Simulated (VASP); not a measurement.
# Li7BeSi4 (a cell with a defect) in VASP: relaxation of the atoms with PBEsol

Aim: the relaxation of the atoms of Li7BeSi4 (a cell with a defect) with PBEsol.

All numbers are computed with VASP 6.6.1; they aren't measurements. Logs are shortened: lines on timing, memory, paths and dates and some standing lists are left out, and cuts for length are marked.

## (1) The cell of the first run

The cell holds a defect, 12 atoms: a = 13.250 Å, b = 6.625 Å, c = 6.625 Å, α = 38.26°, β = 38.26°, γ = 38.26°.

## (2) Relaxation of the atoms, PBEsol

Input file INCAR:

```
SYSTEM = Li7BeSi4
ALGO = Normal ; EDIFF = 1E-7
EDIFFG = -0.02 ; ENCUT = 650
GGA = PS ; GGA_COMPAT = .False.
IBRION = 2 ; ISIF = 2
ISMEAR = -1 ; LASPH = .True.
LCHARG = .False. ; LREAL = .False.
LWAVE = .False. ; NELM = 120
NELMIN = 4 ; NSW = 60
PREC = Accurate ; SIGMA = 0.1
```

Input file KPOINTS:

```
k-points
0
Gamma
  2 4 4
  0 0 0
```

Input file POSCAR:

```
Li7BeSi4
1.0
    4.3419384014      2.5068193048     12.2648580000
   -2.1709694014      1.2534100000      6.1324290000
    0.0000002007     -2.5068196524      6.1324290000
Be Li Si
1 7 4
Direct
    0.1795005000      0.3590010000      0.3590010000
    0.3204995000      0.6409990000      0.6409990000
    0.3974760000      0.7949520000      0.7949520000
    0.1025240000      0.2050480000      0.2050480000
    0.6795005000      0.3590010000      0.3590010000
    0.8204995000      0.6409990000      0.6409990000
    0.8974760000      0.7949520000      0.7949520000
    0.6025240000      0.2050480000      0.2050480000
    0.0307335000      0.0614670000      0.0614670000
    0.4692665000      0.9385330000      0.9385330000
    0.5307335000      0.0614670000      0.0614670000
    0.9692665000      0.9385330000      0.9385330000
```

Potentials or basis: VASP PAW PBE potentials, release 64 (Be, Li_sv, Si).

The run is started by

```console
$ cat potpaw_PBE.64/Be/POTCAR potpaw_PBE.64/Li_sv/POTCAR potpaw_PBE.64/Si/POTCAR > POTCAR
$ mpirun -np 1 vasp_std > vasp.out
```

OUTCAR:

```text
SYSTEM = Li7BeSi4
   EDIFF = 1E-7
   EDIFFG = -0.02
   ENCUT = 650
   GGA = PS
   IBRION = 2
   ISIF = 2
   ISMEAR = -1
   LASPH = .True.
   LREAL = .False.
   NELM = 120
   NELMIN = 4
   NSW = 60
   PREC = Accurate

 ion  position               nearest neighbor table
   1  0.180  0.359  0.359-  11 2.59   9 2.59   9 2.59
   2  0.320  0.641  0.641-  12 2.59  10 2.59  10 2.59
   3  0.397  0.795  0.795-  10 2.64   9 2.79  11 2.79  11 2.79
   4  0.103  0.205  0.205-   9 2.64  10 2.79  12 2.79  12 2.79
   5  0.680  0.359  0.359-   9 2.59  11 2.59  11 2.59
   6  0.820  0.641  0.641-  10 2.59  12 2.59  12 2.59
   7  0.897  0.795  0.795-  12 2.64  11 2.79   9 2.79   9 2.79
   8  0.603  0.205  0.205-  11 2.64  12 2.79  10 2.79  10 2.79
   9  0.031  0.061  0.061-  12 2.26   5 2.59   1 2.59   1 2.59   4 2.64   3 2.79   7 2.79   7 2.79

  10  0.469  0.939  0.939-  11 2.26   6 2.59   2 2.59   2 2.59   3 2.64   4 2.79   8 2.79   8 2.79

  11  0.531  0.061  0.061-  10 2.26   1 2.59   5 2.59   5 2.59   8 2.64   7 2.79   3 2.79   3 2.79

  12  0.969  0.939  0.939-   9 2.26   2 2.59   6 2.59   6 2.59   7 2.64   8 2.79   4 2.79   4 2.79

  LATTYP: Found a base centered monoclinic cell.
 ALAT       =    12.5184218170
 B/A-ratio  =     0.3468439766
 C/A-ratio  =     0.6007512788
 COS(beta)  =    -0.2002504263

  Lattice vectors:

 A1 = (  -2.1709694014,   1.2534100000,   6.1324290000)
 A2 = (   0.0000002007,  -2.5068196524,   6.1324290000)
 A3 = (   6.5129076021,   3.7602289572,   0.0000000000)

Analysis of symmetry for initial positions (statically):
=====================================================================
 Subroutine PRICEL returns:
 Original cell was already a primitive cell.

 Routine SETGRP: Setting up the symmetry group for a
 base centered monoclinic supercell.

 Subroutine GETGRP returns: Found  2 space group operations
 (whereof  2 operations were pure point group operations)
 out of a pool of  4 trial point group operations.

The static configuration has the point symmetry C_1h.

Analysis of symmetry for dynamics (positions and initial velocities):
=====================================================================
 Subroutine PRICEL returns:
 Original cell was already a primitive cell.

 Routine SETGRP: Setting up the symmetry group for a
 base centered monoclinic supercell.

 Subroutine GETGRP returns: Found  2 space group operations
 (whereof  2 operations were pure point group operations)
 out of a pool of  4 trial point group operations.

The dynamic configuration has the point symmetry C_1h.

 Subroutine INISYM returns: Found  2 space group operations
 (whereof  2 operations are pure point group operations),
 and found     1 'primitive' translations

----------------------------------------------------------------------------------------

                                     Primitive cell

  volume of cell :     200.2445

  direct lattice vectors                    reciprocal lattice vectors
     4.341938401  2.506819305 12.264858000     0.115155940  0.066485313  0.027177920
    -2.170969401  1.253410000  6.132429000    -0.230311860  0.132970590  0.054355841
     0.000000201 -2.506819652  6.132429000    -0.000000021 -0.265941216  0.054355841

  length of vectors
    13.250030712  6.625015488  6.625015488     0.135719663  0.271439289  0.271439289

  position of ions in fractional coordinates (direct lattice)
     0.179500500  0.359001000  0.359001000
     0.320499500  0.640999000  0.640999000
     0.397476000  0.794952000  0.794952000
     0.102524000  0.205048000  0.205048000
     0.679500500  0.359001000  0.359001000
     0.820499500  0.640999000  0.640999000
     0.897476000  0.794952000  0.794952000
     0.602524000  0.205048000  0.205048000
     0.030733500  0.061467000  0.061467000
     0.469266500  0.938533000  0.938533000
     0.530733500  0.061467000  0.061467000
     0.969266500  0.938533000  0.938533000

  ion indices of the primitive-cell ions
   primitive index   ion index
                 1           1
                 2           2
                 3           3
                 4           4
                 5           5
                 6           6
                 7           7
                 8           8
                 9           9
                10          10
                11          11
                12          12

----------------------------------------------------------------------------------------

 KPOINTS: k-points

Automatic generation of k-mesh.
 Grid dimensions read from file:
 generate k-points for:    2    4    4

 Generating k-lattice:

  Cartesian coordinates                     Fractional coordinates (reciprocal lattice)
     0.057577970  0.033242657  0.013588960     0.500000000 -0.000000000  0.000000000
    -0.057577965  0.033242647  0.013588960     0.000000000  0.250000000 -0.000000000
    -0.000000005 -0.066485304  0.013588960    -0.000000000 -0.000000000  0.250000000

  Length of vectors
     0.067859831  0.067859822  0.067859822

  Shift w.r.t. Gamma in fractional coordinates (k-lattice)
     0.000000000  0.000000000  0.000000000

 -----------------------------------------------------------------------------
|                                                                             |
|           W    W    AA    RRRRR   N    N  II  N    N   GGGG   !!!           |
|           W    W   A  A   R    R  NN   N  II  NN   N  G    G  !!!           |
|           W    W  A    A  R    R  N N  N  II  N N  N  G       !!!           |
|           W WW W  AAAAAA  RRRRR   N  N N  II  N  N N  G  GGG   !            |
|           WW  WW  A    A  R   R   N   NN  II  N   NN  G    G                |
|           W    W  A    A  R    R  N    N  II  N    N   GGGG   !!!           |
|                                                                             |
|     Your reciprocal lattice and k-lattice belong to different lattice       |
|     classes:                                                                |
|                                                                             |
|        The reciprocal lattice is base-centered monoclinic,                  |
|        whereas your k-lattice is rhombohedral (trigonal).                   |
|                                                                             |
|     Results are often still useful ...                                      |
|                                                                             |
 -----------------------------------------------------------------------------

 Subroutine IBZKPT returns following result:
 ===========================================

 Found     14 irreducible k-points:

 Following reciprocal coordinates:
            Coordinates               Weight
  0.000000  0.000000  0.000000      1.000000
  0.500000  0.000000 -0.000000      1.000000
  0.000000  0.250000 -0.000000      4.000000
  0.500000  0.250000 -0.000000      4.000000
  0.000000  0.500000 -0.000000      2.000000
  0.500000  0.500000  0.000000      2.000000
  0.000000  0.250000  0.250000      2.000000
  0.500000  0.250000  0.250000      2.000000
  0.000000  0.500000  0.250000      4.000000
  0.500000  0.500000  0.250000      4.000000
 -0.000000 -0.250000  0.250000      2.000000
  0.500000 -0.250000  0.250000      2.000000
  0.000000  0.500000  0.500000      1.000000
  0.500000  0.500000  0.500000      1.000000
   k-points           NKPTS =     14   k-points in BZ     NKDIM =     14   number of bands    NBANDS=     26
   number of dos      NEDOS =    301   number of ions     NIONS =     12
   total plane-waves  NPLWV = 351232
   dimension x,y,z NGX =   112 NGY =   56 NGZ =   56
   dimension x,y,z NGXF=   224 NGYF=  112 NGZF=  112
   ions per type =               1   7   4
   NGX,Y,Z   is equivalent  to a cutoff of  14.05, 14.05, 14.05 a.u.
   NGXF,Y,Z  is equivalent  to a cutoff of  28.10, 28.10, 28.10 a.u.
 SYSTEM =  Li7BeSi4
   PREC   = accura    normal or accurate (medium, high low for compatibility)
   ISTART =      0    job   : 0-new  1-cont  2-samecut
   ICHARG =      2    charge: 1-file 2-atom 10-const
   ISPIN  =      1    spin polarized calculation?
   LNONCOLLINEAR =      F non collinear calculations
   LSORBIT =      F    spin-orbit coupling
   LASPH  =      T    aspherical Exc in radial PAW
   ENCUT  =  650.0 eV  47.77 Ry    6.91 a.u.  27.54 13.77 13.77*2*pi/ulx,y,z
   NELM   =    120;   NELMIN=  4; NELMDL= -5     # of ELM steps
   EDIFF  = 0.1E-06   stopping-criterion for ELM
   LREAL  =      F    real-space projection
   EDIFFG = -.2E-01   stopping-criterion for IOM
   NSW    =     60    number of steps for IOM
   IBRION =      2    ionic relax: 0-MD 1-quasi-New 2-CG
   NFREE  =      1    steps in history (QN), initial steepest desc. (CG)
   ISIF   =      2    stress and relaxation
   ISYM   =      2    0-nonsym 1-usesym 2-fastsym
   POTIM  = 0.5000    time-step for ionic-motion
   TEBEG  =    0.0;   TEEND  =   0.0 temperature during run
   PSTRESS=    0.0 pullay stress
   NELECT =      39.0000    total number of electrons
   NUPDOWN=      -1.0000    fix difference up-down
   EMIN   =  10.00;   EMAX   =-10.00  energy-range for DOS
   EFERMI =   0.00;   METHOD = LEGACY
   ISMEAR =    -1;   SIGMA  =   0.10  broadening in eV -4-tet -1-fermi 0-gaus
   EFERMI_NEDOS =   21; number of points for ismear=-14 and -15
   IALGO  =     38    algorithm
   IMIX   =      4    mixing-type and parameters
     AMIX     =   0.40;   BMIX     =  1.00
     AMIX_MAG =   1.60;   BMIX_MAG =  1.00
  volume/ion in A,a.u.               =      16.69       112.61
  Fermi-wavevector in a.u.,A,eV,Ry     =   0.948949  1.793253 12.252102  0.900504
  Thomas-Fermi vector in A             =   2.077186
   LORBIT       =      0    0 simple, 1 ext, 2 COOP (PROOUT), +10 PAW based schemes
   GGA     = PS    functional components
   LHFCALC =     F    Hartree Fock is set to
   AEXX    =    0.0000 exact exchange contribution
   IVDW    =     0    specifies the selected vdW correction
   LEPSILON=     F    determine dielectric tensor
   LRPA    =     F    only Hartree local field effects (RPA)
 conjugate gradient relaxation of ions
 non-spin polarized calculation
  energy-cutoff  :      650.00
  volume of cell :      200.24
 maximum number of plane-waves:      7556
 NGX is ok and might be reduce to   112
   NGX = 55   NGY = 27   NGZ = 27

--------------------------------------- Ionic step        1  -------------------------------------------

 number of electron      39.0000000 magnetization

 Free energy of the ion-electron system (eV)
  ---------------------------------------------------
  ext. energy  EPLUGINS =         0.00000000
  ---------------------------------------------------
  free energy    TOTEN  =       -41.88882725 eV

  energy without entropy =      -41.81175762  energy(sigma->0) =      -41.85029244

------------------------ aborting loop because EDIFF is reached ----------------------------------------

  FORCE on cell =-STRESS in cart. coord.  units (eV):
  Direction    XX          YY          ZZ          XY          YZ          ZX
  --------------------------------------------------------------------------------------
  -------------------------------------------------------------------------------------
  Total       -5.8940294     -6.0842764      1.9017469      0.1647588      0.0048604      0.0084185
  in kB      -47.1587549    -48.6809415     15.2160791      1.3182523      0.0388888      0.0673572
  external PRESSURE =     -26.8745391 kB  Pullay stress =       0.0000000 kB
[... 119 lines left out ...]
  FREE ENERGIE OF THE ION-ELECTRON SYSTEM (eV)
  ---------------------------------------------------
  free  energy   TOTEN  =       -42.0075344097 eV

  energy  without entropy=      -41.9320197306  energy(sigma->0) =      -41.96977707

[... ionic steps 4 to 31 ...]

--------------------------------------- Ionic step       32  -------------------------------------------

 number of electron      39.0000004 magnetization

------------------------ aborting loop because EDIFF is reached ----------------------------------------

  FORCE on cell =-STRESS in cart. coord.  units (eV):
  Direction    XX          YY          ZZ          XY          YZ          ZX
  --------------------------------------------------------------------------------------
  -------------------------------------------------------------------------------------
  Total       -3.9739552     -5.0527091     -0.3155212      0.9342282     -0.0333677     -0.0577948
  in kB      -31.7960376    -40.4272616     -2.5245189      7.4748593     -0.2669788     -0.4624221
  external PRESSURE =     -24.9159394 kB  Pullay stress =       0.0000000 kB
[... 77 lines left out ...]
  energy  without entropy=      -42.0587930339  energy(sigma->0) =      -42.10575004

--------------------------------------- Ionic step       34  -------------------------------------------

 number of electron      39.0000003 magnetization

 Free energy of the ion-electron system (eV)
  ---------------------------------------------------
  ext. energy  EPLUGINS =         0.00000000
  ---------------------------------------------------
  free energy    TOTEN  =       -42.15270798 eV

  energy without entropy =      -42.05880066  energy(sigma->0) =      -42.10575432

 E-fermi :   3.1705     XC(G=0):  -8.5504

 val. band max:        3.1299568750   @ k =  -0.0000  -0.2500   0.2500
 cond. band min:       3.1828272896   @ k =   0.0000   0.5000  -0.0000
 fundamental gap:      0.0528704146
 Fermi energy:         3.1704968360

 k-point     1 :       0.0000    0.0000    0.0000
  band No.  band energies     occupation
      1     -42.5809      2.00000
      2     -42.2514      2.00000
      3     -42.2218      2.00000
      4     -42.2023      2.00000
      5     -42.1937      2.00000
      6     -42.1850      2.00000
[... 434 lines left out ...]
  FREE ENERGIE OF THE ION-ELECTRON SYSTEM (eV)
  ---------------------------------------------------
  free  energy   TOTEN  =       -42.1527079787 eV

  energy  without entropy=      -42.0588006639  energy(sigma->0) =      -42.10575432

 reached required accuracy - stopping structural energy minimisation
```

Wall time 76 min (1 thread of Intel Xeon Platinum 8259CL at 2.50GHz (Skylake/Cascade Lake), shared host); peak memory 0.8 GiB.

Results:

| Quantity | Value |
| --- | --- |
| Free energy | -42.1527 eV |
| Energy gained by relaxing | 22.0 meV/atom |
| Ionic steps | 34 |
| Pressure after relaxing | -2.5 GPa |
| Largest force after relaxing | 0.020 eV/Å |
| Band gap on the k mesh | zero (an odd number of electrons rules out a gap without spin polarisation) |

Forces in eV/Å, atoms in the order of the input:
```
Be   0.003  0.002 -0.013
Li   0.003  0.002  0.000
Li  -0.006 -0.004  0.000
Li   0.002  0.001 -0.008
Li  -0.011 -0.006 -0.004
Li   0.000  0.000  0.012
Li  -0.003 -0.001  0.006
Li  -0.002 -0.001  0.010
Si   0.006  0.003 -0.001
Si   0.008  0.004  0.018
Si   0.003  0.002 -0.017
Si  -0.002 -0.001 -0.003
```

The path:
| step | energy change (eV) | largest force (eV/Å) | pressure (GPa) |
| --- | --- | --- | --- |
| 1 | 0.0000 | 0.9878 | -2.69 |
| 2 | -0.1061 | 0.6867 | -3.31 |
| 3 | -0.1187 | 0.7322 | -3.55 |
| 4 | -0.1818 | 0.5284 | -3.39 |
| 5 | -0.2235 | 0.2664 | -3.01 |
| 6 | -0.2285 | 0.1379 | -2.90 |
| 7 | -0.2285 | 0.1490 | -2.90 |
| 8 | -0.2315 | 0.1213 | -2.91 |
| 9 | -0.2374 | 0.1073 | -2.94 |
| 10 | -0.2362 | 0.2008 | -2.98 |
| 11 | -0.2390 | 0.1234 | -2.96 |
| 12 | -0.2418 | 0.1065 | -2.89 |
| 13 | -0.2437 | 0.1542 | -2.78 |
| 14 | -0.2464 | 0.0850 | -2.77 |
| 15 | -0.2477 | 0.0873 | -2.77 |
| 16 | -0.2491 | 0.0758 | -2.75 |
| 17 | -0.2517 | 0.0646 | -2.68 |
| 18 | -0.2519 | 0.1013 | -2.65 |
| 19 | -0.2537 | 0.0641 | -2.66 |
| 20 | -0.2546 | 0.1516 | -2.68 |
| 21 | -0.2560 | 0.1100 | -2.64 |
| 22 | -0.2573 | 0.0522 | -2.57 |
| 23 | -0.2574 | 0.0619 | -2.55 |
| 24 | -0.2584 | 0.0480 | -2.54 |
| 25 | -0.2602 | 0.0509 | -2.52 |
| 26 | -0.2604 | 0.0699 | -2.51 |
| 27 | -0.2615 | 0.0515 | -2.47 |
| 28 | -0.2618 | 0.0516 | -2.44 |
| 29 | -0.2626 | 0.0407 | -2.47 |
| 30 | -0.2630 | 0.0430 | -2.51 |
| 31 | -0.2635 | 0.0254 | -2.50 |
| 32 | -0.2636 | 0.0393 | -2.49 |
| 33 | -0.2639 | 0.0227 | -2.51 |
| 34 | -0.2639 | 0.0198 | -2.51 |

Final structure:
```cif
data_structure
_symmetry_space_group_name_H-M 'P 1'
_symmetry_Int_Tables_number 1
_cell_length_a 13.2500
_cell_length_b 6.6250
_cell_length_c 6.6250
_cell_angle_alpha 38.258
_cell_angle_beta 38.258
_cell_angle_gamma 38.258
_cell_volume 200.24
loop_
_atom_site_label
_atom_site_type_symbol
_atom_site_fract_x
_atom_site_fract_y
_atom_site_fract_z
_atom_site_occupancy
Be1 Be 0.19512 0.38207 0.38207 1
Li1 Li 0.31372 0.65384 0.65384 1
Li2 Li 0.39704 0.79322 0.79322 1
Li3 Li 0.10680 0.20528 0.20527 1
Li4 Li 0.67666 0.35626 0.35626 1
Li5 Li 0.82865 0.62549 0.62549 1
Li6 Li 0.89388 0.79143 0.79143 1
Li7 Li 0.60036 0.20555 0.20555 1
Si1 Si 0.04776 0.03845 0.03845 1
Si2 Si 0.47043 0.93217 0.93217 1
Si3 Si 0.50623 0.08379 0.08379 1
Si4 Si 0.96335 0.93246 0.93246 1
```

Levels at points of the mesh, in eV from the Fermi level:
```
           k point  band 17  band 18  band 19  band 20  band 21  band 22
(0.00, 0.00, 0.00)    -0.74    -0.71    -0.12     0.61     1.04     1.41
(0.50, 0.00, 0.00)    -1.20    -0.48    -0.24     0.27     0.77     0.91
(0.00, 0.50, 0.00)    -1.95    -1.45    -1.17     0.01     0.75     0.92
(0.50, 0.50, 0.00)    -2.13    -1.52    -1.04    -0.45    -0.25     1.58
(0.00, 0.50, 0.50)    -0.85    -0.84     0.52     0.60     0.92     1.56
(0.50, 0.50, 0.50)    -1.45    -0.58    -0.17     0.79     0.87     1.19
```

Caveat: the k points lie up to 0.43 Å⁻¹ apart, too coarse for converged energies and pressures of a metal; the PAW data sets were made with another functional, which shifts forces and pressure a little.

The gap in the log of VASP goes by the Fermi energy; the results here count the filled bands.